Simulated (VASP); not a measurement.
# YZn (Pm-3m) in VASP: further runs

Runs on YZn. Level: r2SCAN. Tasks: single point.

Program: VASP 6.6.1. These are calculated values, not measurements. Logs are shortened: lines on timing, memory, paths and dates and some standing lists are left out, and cuts for length are marked.

## (1) The cell of the first run

The structure is cubic, space group Pm-3m (No. 221). The conventional cell has a = 3.254 Å, b = 3.254 Å, c = 3.254 Å, α = 90.00°, β = 90.00°, γ = 90.00°. Y (site symmetry m-3m) has 8 Zn at 2.82 Å and 6 Y at 3.25 Å within 3.7 Å. Within 3.7 Å of Zn (site symmetry m-3m) lie 8 Y at 2.82 Å and 6 Zn at 3.25 Å.

## (2) Single point, r2SCAN

POSCAR reads:

```
YZn
1.0
    3.2535417820      0.0000000000      0.0000000000
    0.0000000000      3.2535417820      0.0000000000
    0.0000000000      0.0000000000      3.2535417820
Y Zn
1 1
Direct
    0.0000000000      0.0000000000      0.0000000000
    0.5000000000      0.5000000000      0.5000000000
```

INCAR.step1 reads:

```
SYSTEM = YZn
PREC = Accurate ; ENCUT = 520
ISMEAR = -1 ; SIGMA = 0.1
LREAL = .FALSE. ; LASPH = .TRUE.
NELM = 60 ; NBANDS = 18
GGA = PE ; ALGO = Normal
EDIFF = 1E-4 ; LWAVE = .TRUE.
LCHARG = .FALSE.
```

INCAR.step2 reads:

```
SYSTEM = YZn
PREC = Accurate ; ENCUT = 520
EDIFF = 1E-6 ; ISMEAR = -1
SIGMA = 0.1 ; LREAL = .FALSE.
LASPH = .TRUE. ; NELM = 60
ALGO = Normal ; ISIF = 2
LWAVE = .FALSE. ; LCHARG = .TRUE.
METAGGA = R2SCAN ; LMIXTAU = .TRUE.
LELF = .TRUE. ; LVHAR = .TRUE.
NBANDS = 18 ; ISTART = 1
```

KPOINTS reads:

```
regular mesh
0
G
  7 7 7
  0 0 0
```

Potentials or basis: VASP PAW PBE potentials, release 64 (Y_sv, Zn).

On the command line:

```sh
cat potpaw_PBE.64/Y_sv/POTCAR potpaw_PBE.64/Zn/POTCAR > POTCAR
cp INCAR.step1 INCAR
mpirun -np 1 vasp_std > vasp.out
cp INCAR.step2 INCAR
mpirun -np 1 vasp_std > vasp.out
```

OUTCAR:

```text
SYSTEM = YZn
   PREC = Accurate
   ENCUT = 520
   EDIFF = 1E-6
   ISMEAR = -1
   LREAL = .FALSE.
   LASPH = .TRUE.
   NELM = 60
   ISIF = 2
   METAGGA = R2SCAN
   ISTART = 1

 ion  position               nearest neighbor table
   1  0.000  0.000  0.000-   2 2.82   2 2.82   2 2.82   2 2.82   2 2.82   2 2.82   2 2.82   2 2.82

   2  0.500  0.500  0.500-   1 2.82   1 2.82   1 2.82   1 2.82   1 2.82   1 2.82   1 2.82   1 2.82

  LATTYP: Found a simple cubic cell.
 ALAT       =     3.2535417820

  Lattice vectors:

 A1 = (   3.2535417820,   0.0000000000,   0.0000000000)
 A2 = (   0.0000000000,   3.2535417820,   0.0000000000)
 A3 = (   0.0000000000,   0.0000000000,   3.2535417820)

Analysis of symmetry for initial positions (statically):
=====================================================================
 Subroutine PRICEL returns:
 Original cell was already a primitive cell.

 Routine SETGRP: Setting up the symmetry group for a
 simple cubic supercell.

 Subroutine GETGRP returns: Found 48 space group operations
 (whereof 48 operations were pure point group operations)
 out of a pool of 48 trial point group operations.

The static configuration has the point symmetry O_h .

Analysis of symmetry for dynamics (positions and initial velocities):
=====================================================================
 Subroutine PRICEL returns:
 Original cell was already a primitive cell.

 Routine SETGRP: Setting up the symmetry group for a
 simple cubic supercell.

 Subroutine GETGRP returns: Found 48 space group operations
 (whereof 48 operations were pure point group operations)
 out of a pool of 48 trial point group operations.

The dynamic configuration has the point symmetry O_h .

 Subroutine INISYM returns: Found 48 space group operations
 (whereof 48 operations are pure point group operations),
 and found     1 'primitive' translations

----------------------------------------------------------------------------------------

                                     Primitive cell

  volume of cell :      34.4405

  direct lattice vectors                    reciprocal lattice vectors
     3.253541782  0.000000000  0.000000000     0.307357356  0.000000000  0.000000000
     0.000000000  3.253541782  0.000000000     0.000000000  0.307357356  0.000000000
     0.000000000  0.000000000  3.253541782     0.000000000  0.000000000  0.307357356

  length of vectors
     3.253541782  3.253541782  3.253541782     0.307357356  0.307357356  0.307357356

  position of ions in fractional coordinates (direct lattice)
     0.000000000  0.000000000  0.000000000
     0.500000000  0.500000000  0.500000000

  ion indices of the primitive-cell ions
   primitive index   ion index
                 1           1
                 2           2

----------------------------------------------------------------------------------------

 KPOINTS: regular mesh

Automatic generation of k-mesh.
 Grid dimensions read from file:
 generate k-points for:    7    7    7

 Generating k-lattice:

  Cartesian coordinates                     Fractional coordinates (reciprocal lattice)
     0.043908194  0.000000000  0.000000000     0.142857143  0.000000000  0.000000000
     0.000000000  0.043908194  0.000000000     0.000000000  0.142857143  0.000000000
     0.000000000  0.000000000  0.043908194     0.000000000  0.000000000  0.142857143

  Length of vectors
     0.043908194  0.043908194  0.043908194

  Shift w.r.t. Gamma in fractional coordinates (k-lattice)
     0.000000000  0.000000000  0.000000000

 Subroutine IBZKPT returns following result:
 ===========================================

 Found     20 irreducible k-points:

 Following reciprocal coordinates:
            Coordinates               Weight
  0.000000  0.000000  0.000000      1.000000
  0.142857  0.000000  0.000000      6.000000
  0.285714  0.000000  0.000000      6.000000
  0.428571  0.000000  0.000000      6.000000
  0.142857  0.142857  0.000000     12.000000
  0.285714  0.142857  0.000000     24.000000
[... 12 lines left out ...]
  0.428571  0.428571  0.285714     24.000000
  0.428571  0.428571  0.428571      8.000000
   k-points           NKPTS =     20   k-points in BZ     NKDIM =     20   number of bands    NBANDS=     18
   number of dos      NEDOS =    301   number of ions     NIONS =      2
   total plane-waves  NPLWV =  13824
   dimension x,y,z NGX =    24 NGY =   24 NGZ =   24
   dimension x,y,z NGXF=    48 NGYF=   48 NGZF=   48
   ions per type =               1   1
   NGX,Y,Z   is equivalent  to a cutoff of  12.26, 12.26, 12.26 a.u.
   NGXF,Y,Z  is equivalent  to a cutoff of  24.53, 24.53, 24.53 a.u.
 SYSTEM =  YZn
   PREC   = accura    normal or accurate (medium, high low for compatibility)
   ISTART =      1    job   : 0-new  1-cont  2-samecut
   ICHARG =      0    charge: 1-file 2-atom 10-const
   ISPIN  =      1    spin polarized calculation?
   LNONCOLLINEAR =      F non collinear calculations
   LSORBIT =      F    spin-orbit coupling
   LASPH  =      T    aspherical Exc in radial PAW
   ENCUT  =  520.0 eV  38.22 Ry    6.18 a.u.   6.05  6.05  6.05*2*pi/ulx,y,z
   NELM   =     60;   NELMIN=  2; NELMDL=  0     # of ELM steps
   EDIFF  = 0.1E-05   stopping-criterion for ELM
   LREAL  =      F    real-space projection
   EDIFFG = 0.1E-04   stopping-criterion for IOM
   NSW    =      0    number of steps for IOM
   IBRION =     -1    ionic relax: 0-MD 1-quasi-New 2-CG
   NFREE  =      0    steps in history (QN), initial steepest desc. (CG)
   ISIF   =      2    stress and relaxation
   ISYM   =      2    0-nonsym 1-usesym 2-fastsym
   POTIM  = 0.5000    time-step for ionic-motion
   TEBEG  =    0.0;   TEEND  =   0.0 temperature during run
   PSTRESS=    0.0 pullay stress
   NELECT =      23.0000    total number of electrons
   NUPDOWN=      -1.0000    fix difference up-down
   EMIN   =  10.00;   EMAX   =-10.00  energy-range for DOS
   EFERMI =   0.00;   METHOD = LEGACY
   ISMEAR =    -1;   SIGMA  =   0.10  broadening in eV -4-tet -1-fermi 0-gaus
   EFERMI_NEDOS =   21; number of points for ismear=-14 and -15
   IALGO  =     38    algorithm
   IMIX   =      4    mixing-type and parameters
     AMIX     =   0.40;   BMIX     =  1.00
     AMIX_MAG =   1.60;   BMIX_MAG =  1.00
  volume/ion in A,a.u.               =      17.22       116.21
  Fermi-wavevector in a.u.,A,eV,Ry     =   1.430961  2.704124 27.859951  2.047649
  Thomas-Fermi vector in A             =   2.550749
   LORBIT       =      0    0 simple, 1 ext, 2 COOP (PROOUT), +10 PAW based schemes
   METAGGA = R2SCAN    functional components
   LHFCALC =     F    Hartree Fock is set to
   AEXX    =    0.0000 exact exchange contribution
   IVDW    =     0    specifies the selected vdW correction
   LEPSILON=     F    determine dielectric tensor
   LRPA    =     F    only Hartree local field effects (RPA)
 non-spin polarized calculation
  energy-cutoff  :      520.00
  volume of cell :       34.44
 maximum number of plane-waves:       940
   NGX = 13   NGY = 13   NGZ = 13

 number of electron      23.0000004 magnetization

 Free energy of the ion-electron system (eV)
  ---------------------------------------------------
  ext. energy  EPLUGINS =         0.00000000
  ---------------------------------------------------
  free energy    TOTEN  =       -29.20875708 eV

  energy without entropy =      -29.15970266  energy(sigma->0) =      -29.18422987

 E-fermi :   4.8895     XC(G=0): -12.6151

 val. band max:        4.8575023974   @ k =   0.1429   0.1429   0.0000
 cond. band min:       4.9396070402   @ k =   0.1429   0.1429   0.1429
 fundamental gap:      0.0821046427
 Fermi energy:         4.8894669338

 k-point     1 :       0.0000    0.0000    0.0000
  band No.  band energies     occupation
      1     -38.6817      2.00000
      2     -17.7841      2.00000
      3     -17.7841      2.00000
      4     -17.7841      2.00000
      5      -3.5318      2.00000
      6      -3.2544      2.00000
[... 10 lines left out ...]
     17      11.0809      0.00000
     18      11.0809      0.00000

 k-point     2 :       0.1429    0.0000    0.0000
  band No.  band energies     occupation
      1     -38.6661      2.00000
      2     -17.9644      2.00000
      3     -17.7696      2.00000
      4     -17.7696      2.00000
      5      -3.2256      2.00000
      6      -3.1813      2.00000
[... 10 lines left out ...]
     17      13.0884      0.00000
     18      13.0884      0.00000

 k-point     3 :       0.2857    0.0000    0.0000
  band No.  band energies     occupation
      1     -38.6307      2.00000
      2     -18.3480      2.00000
      3     -17.7367      2.00000
      4     -17.7367      2.00000
      5      -3.1603      2.00000
      6      -3.0047      2.00000
[... 10 lines left out ...]
     17      15.1170      0.00000
     18      15.2586      0.00000

 k-point     4 :       0.4286    0.0000    0.0000
  band No.  band energies     occupation
      1     -38.6021      2.00000
      2     -18.6370      2.00000
      3     -17.7101      2.00000
      4     -17.7101      2.00000
      5      -3.1075      2.00000
      6      -2.8753      2.00000
[... 10 lines left out ...]
     17      13.8227      0.00000
     18      17.4848      0.00000

 k-point     5 :       0.1429    0.1429    0.0000
  band No.  band energies     occupation
      1     -38.6506      2.00000
      2     -17.9648      2.00000
      3     -17.9265      2.00000
      4     -17.7546      2.00000
      5      -3.1821      2.00000
      6      -3.1182      2.00000
[... 10 lines left out ...]
     17      12.7788      0.00000
     18      14.2698      0.00000

 k-point     6 :       0.2857    0.1429    0.0000
  band No.  band energies     occupation
      1     -38.6158      2.00000
      2     -18.3223      2.00000
      3     -17.9019      2.00000
      4     -17.7207      2.00000
      5      -3.1272      2.00000
      6      -2.9656      2.00000
[... 10 lines left out ...]
     17      14.0045      0.00000
     18      15.8660      0.00000

 k-point     7 :       0.4286    0.1429    0.0000
  band No.  band energies     occupation
      1     -38.5875      2.00000
      2     -18.6047      2.00000
      3     -17.8687      2.00000
      4     -17.6933      2.00000
      5      -3.0886      2.00000
      6      -2.9057      2.00000
[... 10 lines left out ...]
     17      14.6516      0.00000
     18      15.6292      0.00000

 k-point     8 :       0.2857    0.2857    0.0000
  band No.  band energies     occupation
      1     -38.5820      2.00000
      2     -18.2874      2.00000
      3     -18.2322      2.00000
      4     -17.6845      2.00000
      5      -3.1147      2.00000
      6      -2.9909      2.00000
[... 10 lines left out ...]
     17      13.4017      0.00000
     18      16.2598      0.00000
[... 145 lines left out ...]
     17      12.8727      0.00000
     18      15.8180      0.00000

 k-point    16 :       0.4286    0.4286    0.1429
  band No.  band energies     occupation
      1     -38.5139      2.00000
      2     -18.4520      2.00000
      3     -18.4428      2.00000
      4     -17.7764      2.00000
      5      -3.0893      2.00000
      6      -3.0693      2.00000
[... 10 lines left out ...]
     17      12.6574      0.00000
     18      15.5353      0.00000

 k-point    17 :       0.2857    0.2857    0.2857
  band No.  band energies     occupation
      1     -38.5346      2.00000
      2     -18.2188      2.00000
      3     -18.1675      2.00000
      4     -18.1675      2.00000
      5      -2.9870      2.00000
      6      -2.9069      2.00000
[... 10 lines left out ...]
     17      14.8993      0.00000
     18      14.8993      0.00000

 k-point    18 :       0.4286    0.2857    0.2857
  band No.  band energies     occupation
      1     -38.5080      2.00000
      2     -18.4449      2.00000
      3     -18.1529      2.00000
      4     -18.1310      2.00000
      5      -3.0293      2.00000
      6      -2.9355      2.00000
[... 10 lines left out ...]
     17      13.6075      0.00000
     18      16.6246      0.00000

 k-point    19 :       0.4286    0.4286    0.2857
  band No.  band energies     occupation
      1     -38.4819      2.00000
      2     -18.3993      2.00000
      3     -18.3926      2.00000
      4     -18.1037      2.00000
      5      -3.0089      2.00000
      6      -2.9334      2.00000
[... 10 lines left out ...]
     17      13.4832      0.00000
     18      15.9242      0.00000

 k-point    20 :       0.4286    0.4286    0.4286
  band No.  band energies     occupation
      1     -38.4560      2.00000
      2     -18.3582      2.00000
      3     -18.3519      2.00000
      4     -18.3519      2.00000
      5      -2.9458      2.00000
      6      -2.9037      2.00000
[... 10 lines left out ...]
     17      14.3981      0.00000
     18      14.3981      0.00000

------------------------ aborting loop because EDIFF is reached ----------------------------------------

  FORCE on cell =-STRESS in cart. coord.  units (eV):
  Direction    XX          YY          ZZ          XY          YZ          ZX
  --------------------------------------------------------------------------------------
  -------------------------------------------------------------------------------------
  Total        6.5119258      6.5119258      6.5119258      0.0000000     -0.0000000      0.0000000
  in kB      302.9359807    302.9359807    302.9359807      0.0000000     -0.0000000      0.0000000
  external PRESSURE =     302.9359807 kB  Pullay stress =       0.0000000 kB

 VOLUME and BASIS-vectors are now :
 -----------------------------------------------------------------------------
  energy-cutoff  :      520.00
  volume of cell :       34.44
      direct lattice vectors                 reciprocal lattice vectors
     3.253541782  0.000000000  0.000000000     0.307357356  0.000000000  0.000000000
     0.000000000  3.253541782  0.000000000     0.000000000  0.307357356  0.000000000
     0.000000000  0.000000000  3.253541782     0.000000000  0.000000000  0.307357356

 POSITION                                       TOTAL-FORCE (eV/Angst)
 -----------------------------------------------------------------------------------
      0.00000      0.00000      0.00000         0.000000      0.000000      0.000000
      1.62677      1.62677      1.62677         0.000000      0.000000      0.000000
 -----------------------------------------------------------------------------------
    total drift:                                0.000000      0.000000     -0.000000

  FREE ENERGIE OF THE ION-ELECTRON SYSTEM (eV)
  ---------------------------------------------------
  free  energy   TOTEN  =       -29.2087570781 eV

  energy  without entropy=      -29.1597026630  energy(sigma->0) =      -29.18422987
```

Wall time 77 s (1 thread of Intel Xeon 8259CL, shared host); peak memory 0.16 GiB.

Results:

| Item | Value |
| --- | --- |
| Free energy | -29.2088 eV |
| Pressure | 30.3 GPa |
| Band gap on the k mesh | zero (an odd number of electrons rules out a gap without spin polarisation) |

Caveat: the cell stands under pressure; the PAW data sets were made with another functional, which shifts forces and pressure a little.

(Part 1 of 2 ends here.)

The gap in the log of VASP goes by the Fermi energy; the results here count the filled bands.